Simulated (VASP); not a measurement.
The system is MgCu2.

```
Mg Cu
1.0
     0.00000    3.51050    3.51050
     3.51050    0.00000    3.51050
     3.51050    3.51050    0.00000
Mg Cu
2 4
Direct
  0.00000 0.00000 0.00000
  0.25000 0.25000 0.25000
  0.62500 0.62500 0.62500
  0.12500 0.62500 0.62500
  0.62500 0.62500 0.12500
  0.62500 0.12500 0.62500
```

- Program: VASP 6.6.1
- Task: relaxation of cell and atoms
- Functional: PBEsol
- Dispersion: D3(BJ)
- Potentials or basis: VASP PAW PBE potentials, release 64 (Mg, Cu)
- Cutoff: 600 eV
- k mesh: 6 × 6 × 6
- Occupations: gaussian, width 0.05 eV
- Spin: no spin polarisation

At the start: pressure -7.7 GPa; volume 14.42 Å³/atom.

Task: Where does the relaxation end?

Result: Over 3 steps the energy falls by 28.1 meV/atom and the volume is 13.33 Å³/atom (-7.6 %); space group Fd-3m (No. 227, to 0.1 Å) before and after.

The path:
| step | energy change (eV) | largest force (eV/Å) | pressure (GPa) | volume (Å³) |
| --- | --- | --- | --- | --- |
| 1 | 0.0000 | 0.0000 | -7.66 | 86.52 |
| 2 | -0.1536 | 0.0000 | 2.81 | 78.18 |
| 3 | -0.1688 | 0.0000 | 0.01 | 79.96 |

Final structure:
```xyz
6
Lattice="0.0000 3.4194 3.4194 3.4194 0.0000 3.4194 3.4194 3.4194 0.0000" Properties=species:S:1:pos:R:3 pbc="T T T"
Mg    0.0000    0.0000    0.0000
Mg    1.7097    1.7097    1.7097
Cu    4.2742    4.2742    4.2742
Cu    4.2742    2.5645    2.5645
Cu    2.5645    2.5645    4.2742
Cu    2.5645    4.2742    2.5645
```

Caveat: the PAW data sets were made with another functional, which shifts forces and pressure a little.

Timing: the PBEsol+D3(BJ) cell relaxation behind this (6 atoms in its input) took 4.2 min of wall time on one MPI rank of Intel Xeon (Emerald Rapids). Command: `mpirun -np 1 vasp_std > vasp.out`. The host was shared with other jobs.
